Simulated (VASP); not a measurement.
# MgZrF6 (Fm-3m) in VASP: single point with PBEsol

Aim: the single point of MgZrF6 with PBEsol.

All numbers are computed with VASP 6.6.1; they aren't measurements. Logs are shortened: lines on timing, memory, paths and dates and some standing lists are left out, and cuts for length are marked.

### Step 1. The structure

It takes space group Fm-3m (No. 225, cubic). The conventional cell has a = 8.068 Å, b = 8.068 Å, c = 8.068 Å, α = 90.00°, β = 90.00°, γ = 90.00°. Around Mg (site symmetry m-3m) lie 6 F at 2.01 Å. Zr (site symmetry m-3m) has 6 F at 2.02 Å as nearest neighbours. F (site symmetry 4mm) is surrounded by 1 Mg at 2.01 Å and 1 Zr at 2.02 Å.

The cell comes from a database or a generator and needn't be the stable form of this composition.

### Step 2. Single point, PBEsol

File INCAR:

```
SYSTEM = MgZrF6
PREC = Accurate
ENCUT = 520
EDIFF = 1E-6
ISMEAR = -5
SIGMA = 0.02
LREAL = .False.
LASPH = .True.
NELM = 100
ALGO = Normal
ISIF = 2
LWAVE = .False.
LCHARG = .False.
GGA = PS
NBANDS = 38
```

File KPOINTS:

```
regular mesh
0
Gamma
  6 6 6
  0 0 0
```

File POSCAR:

```
MgZrF6
1.0
    0.0000000000      4.0338960473      4.0338960473
    4.0338960473      0.0000000000      4.0338960473
    4.0338960473      4.0338960473      0.0000000000
Mg Zr F
1 1 6
Direct
    0.5000000000      0.5000000000      0.5000000000
    0.0000000000      0.0000000000      0.0000000000
    0.7491282618      0.2508717382      0.2508717382
    0.2508717382      0.7491282618      0.7491282618
    0.2508717382      0.7491282618      0.2508717382
    0.7491282618      0.2508717382      0.7491282618
    0.2508717382      0.2508717382      0.7491282618
    0.7491282618      0.7491282618      0.2508717382
```

Potentials or basis: VASP PAW PBE potentials, release 64 (Mg, Zr_sv, F).

Run with:

```
$ cat potpaw_PBE.64/Mg/POTCAR potpaw_PBE.64/Zr_sv/POTCAR potpaw_PBE.64/F/POTCAR > POTCAR
$ mpirun -np 1 vasp_std > vasp.out
```

OUTCAR:

```text
SYSTEM = MgZrF6
   PREC = Accurate
   ENCUT = 520
   EDIFF = 1E-6
   ISMEAR = -5
   LREAL = .False.
   LASPH = .True.
   NELM = 100
   ISIF = 2
   GGA = PS

 ion  position               nearest neighbor table
   1  0.500  0.500  0.500-   3 2.01   4 2.01   5 2.01   6 2.01   7 2.01   8 2.01
   2  0.000  0.000  0.000-   3 2.02   4 2.02   5 2.02   6 2.02   7 2.02   8 2.02
   3  0.749  0.251  0.251-   1 2.01   2 2.02
   4  0.251  0.749  0.749-   1 2.01   2 2.02
   5  0.251  0.749  0.251-   1 2.01   2 2.02
   6  0.749  0.251  0.749-   1 2.01   2 2.02
   7  0.251  0.251  0.749-   1 2.01   2 2.02
   8  0.749  0.749  0.251-   1 2.01   2 2.02

  LATTYP: Found a face centered cubic cell.
 ALAT       =     8.0677920946

  Lattice vectors:

 A1 = (   0.0000000000,   4.0338960473,   4.0338960473)
 A2 = (   4.0338960473,   0.0000000000,   4.0338960473)
 A3 = (   4.0338960473,   4.0338960473,   0.0000000000)

Analysis of symmetry for initial positions (statically):
=====================================================================
 Subroutine PRICEL returns:
 Original cell was already a primitive cell.

 Routine SETGRP: Setting up the symmetry group for a
 face centered cubic supercell.

 Subroutine GETGRP returns: Found 48 space group operations
 (whereof 48 operations were pure point group operations)
 out of a pool of 48 trial point group operations.

The static configuration has the point symmetry O_h .

Analysis of symmetry for dynamics (positions and initial velocities):
=====================================================================
 Subroutine PRICEL returns:
 Original cell was already a primitive cell.

 Routine SETGRP: Setting up the symmetry group for a
 face centered cubic supercell.

 Subroutine GETGRP returns: Found 48 space group operations
 (whereof 48 operations were pure point group operations)
 out of a pool of 48 trial point group operations.

The dynamic configuration has the point symmetry O_h .

 Subroutine INISYM returns: Found 48 space group operations
 (whereof 48 operations are pure point group operations),
 and found     1 'primitive' translations

----------------------------------------------------------------------------------------

                                     Primitive cell

  volume of cell :     131.2817

[... 96 lines left out ...]
   NSW    =      0    number of steps for IOM
   IBRION =     -1    ionic relax: 0-MD 1-quasi-New 2-CG
   NFREE  =      0    steps in history (QN), initial steepest desc. (CG)
   ISIF   =      2    stress and relaxation
   ISYM   =      2    0-nonsym 1-usesym 2-fastsym
   POTIM  = 0.5000    time-step for ionic-motion
   TEBEG  =    0.0;   TEEND  =   0.0 temperature during run
   PSTRESS=    0.0 pullay stress
   NELECT =      56.0000    total number of electrons
   NUPDOWN=      -1.0000    fix difference up-down
   EMIN   =  10.00;   EMAX   =-10.00  energy-range for DOS
   EFERMI =   0.00;   METHOD = LEGACY
   ISMEAR =    -5;   SIGMA  =   0.02  broadening in eV -4-tet -1-fermi 0-gaus
   EFERMI_NEDOS =   21; number of points for ismear=-14 and -15
   IALGO  =     38    algorithm
   IMIX   =      4    mixing-type and parameters
     AMIX     =   0.40;   BMIX     =  1.00
     AMIX_MAG =   1.60;   BMIX_MAG =  1.00
  volume/ion in A,a.u.               =      16.41       110.74
  Fermi-wavevector in a.u.,A,eV,Ry     =   1.232356  2.328815 20.663182  1.518701
  Thomas-Fermi vector in A             =   2.367129
   LORBIT       =      0    0 simple, 1 ext, 2 COOP (PROOUT), +10 PAW based schemes
   GGA     = PS    functional components
   LHFCALC =     F    Hartree Fock is set to
   AEXX    =    0.0000 exact exchange contribution
   IVDW    =     0    specifies the selected vdW correction
   LEPSILON=     F    determine dielectric tensor
   LRPA    =     F    only Hartree local field effects (RPA)
 non-spin polarized calculation
 Fermi weights with tetrahedron method with Bloechl corrections
  energy-cutoff  :      520.00
  volume of cell :      131.28
 maximum number of plane-waves:      3582
   NGX = 21   NGY = 21   NGZ = 21

 number of electron      55.9999960 magnetization

 Free energy of the ion-electron system (eV)
  ---------------------------------------------------
  ext. energy  EPLUGINS =         0.00000000
  ---------------------------------------------------
  free energy    TOTEN  =       -52.07296301 eV

  energy without entropy =      -52.07296301  energy(sigma->0) =      -52.07296301

 E-fermi :  -3.0911     XC(G=0):  -8.1183

 val. band max:       -3.1016146876   @ k =   0.0000   0.0000   0.0000
 cond. band min:       3.6541285247   @ k =   0.0000   0.0000   0.0000
 fundamental gap:      6.7557432123
 Fermi energy:        -3.0910592199

 k-point     1 :       0.0000    0.0000    0.0000
  band No.  band energies     occupation
      1     -49.2216      2.00000
      2     -27.7827      2.00000
      3     -27.7827      2.00000
      4     -27.7827      2.00000
      5     -23.0770      2.00000
      6     -22.7788      2.00000
[... 645 lines left out ...]
     37       9.2529      0.00000
     38      10.8304      0.00000

------------------------ aborting loop because EDIFF is reached ----------------------------------------

  FORCE on cell =-STRESS in cart. coord.  units (eV):
  Direction    XX          YY          ZZ          XY          YZ          ZX
  --------------------------------------------------------------------------------------
  -------------------------------------------------------------------------------------
  Total       -2.2083326     -2.2083326     -2.2083326      0.0000000      0.0000000     -0.0000000
  in kB      -26.9507564    -26.9507564    -26.9507564      0.0000000      0.0000000     -0.0000000
  external PRESSURE =     -26.9507564 kB  Pullay stress =       0.0000000 kB

 VOLUME and BASIS-vectors are now :
 -----------------------------------------------------------------------------
  energy-cutoff  :      520.00
  volume of cell :      131.28
      direct lattice vectors                 reciprocal lattice vectors
     0.000000000  4.033896047  4.033896047    -0.123949649  0.123949649  0.123949649
     4.033896047  0.000000000  4.033896047     0.123949649 -0.123949649  0.123949649
     4.033896047  4.033896047  0.000000000     0.123949649  0.123949649 -0.123949649

 POSITION                                       TOTAL-FORCE (eV/Angst)
 -----------------------------------------------------------------------------------
      4.03390      4.03390      4.03390         0.000000      0.000000      0.000000
      0.00000      0.00000      0.00000         0.000000      0.000000     -0.000000
      2.02398      4.03390      4.03390        -0.089534      0.000000      0.000000
      6.04381      4.03390      4.03390         0.089534      0.000000      0.000000
      4.03390      2.02398      4.03390         0.000000     -0.089534      0.000000
      4.03390      6.04381      4.03390         0.000000      0.089534      0.000000
      4.03390      4.03390      2.02398         0.000000      0.000000     -0.089534
      4.03390      4.03390      6.04381         0.000000      0.000000      0.089534
 -----------------------------------------------------------------------------------
    total drift:                               -0.000000     -0.000000      0.000000

  FREE ENERGIE OF THE ION-ELECTRON SYSTEM (eV)
  ---------------------------------------------------
  free  energy   TOTEN  =       -52.0729630126 eV

  energy  without entropy=      -52.0729630126  energy(sigma->0) =      -52.07296301
```

Run time: 75 s. Hardware: 1 thread of AMD EPYC 7R43 (Zen 3), shared host; peak memory 0.25 GiB.

What came out:

```
Free energy            : -52.0730 eV
Pressure               : -2.7 GPa
Largest force          : 0.090 eV/Å
Band gap on the k mesh : 6.76 eV, direct
```

Forces in eV/Å, atoms in the order of the input:
```
Mg   0.000  0.000  0.000
Zr   0.000  0.000  0.000
F   -0.090  0.000  0.000
F    0.090  0.000  0.000
F    0.000 -0.090  0.000
F    0.000  0.090  0.000
F    0.000  0.000 -0.090
F    0.000  0.000  0.090
```

Caveat: the PAW data sets were made with another functional, which shifts forces and pressure a little.
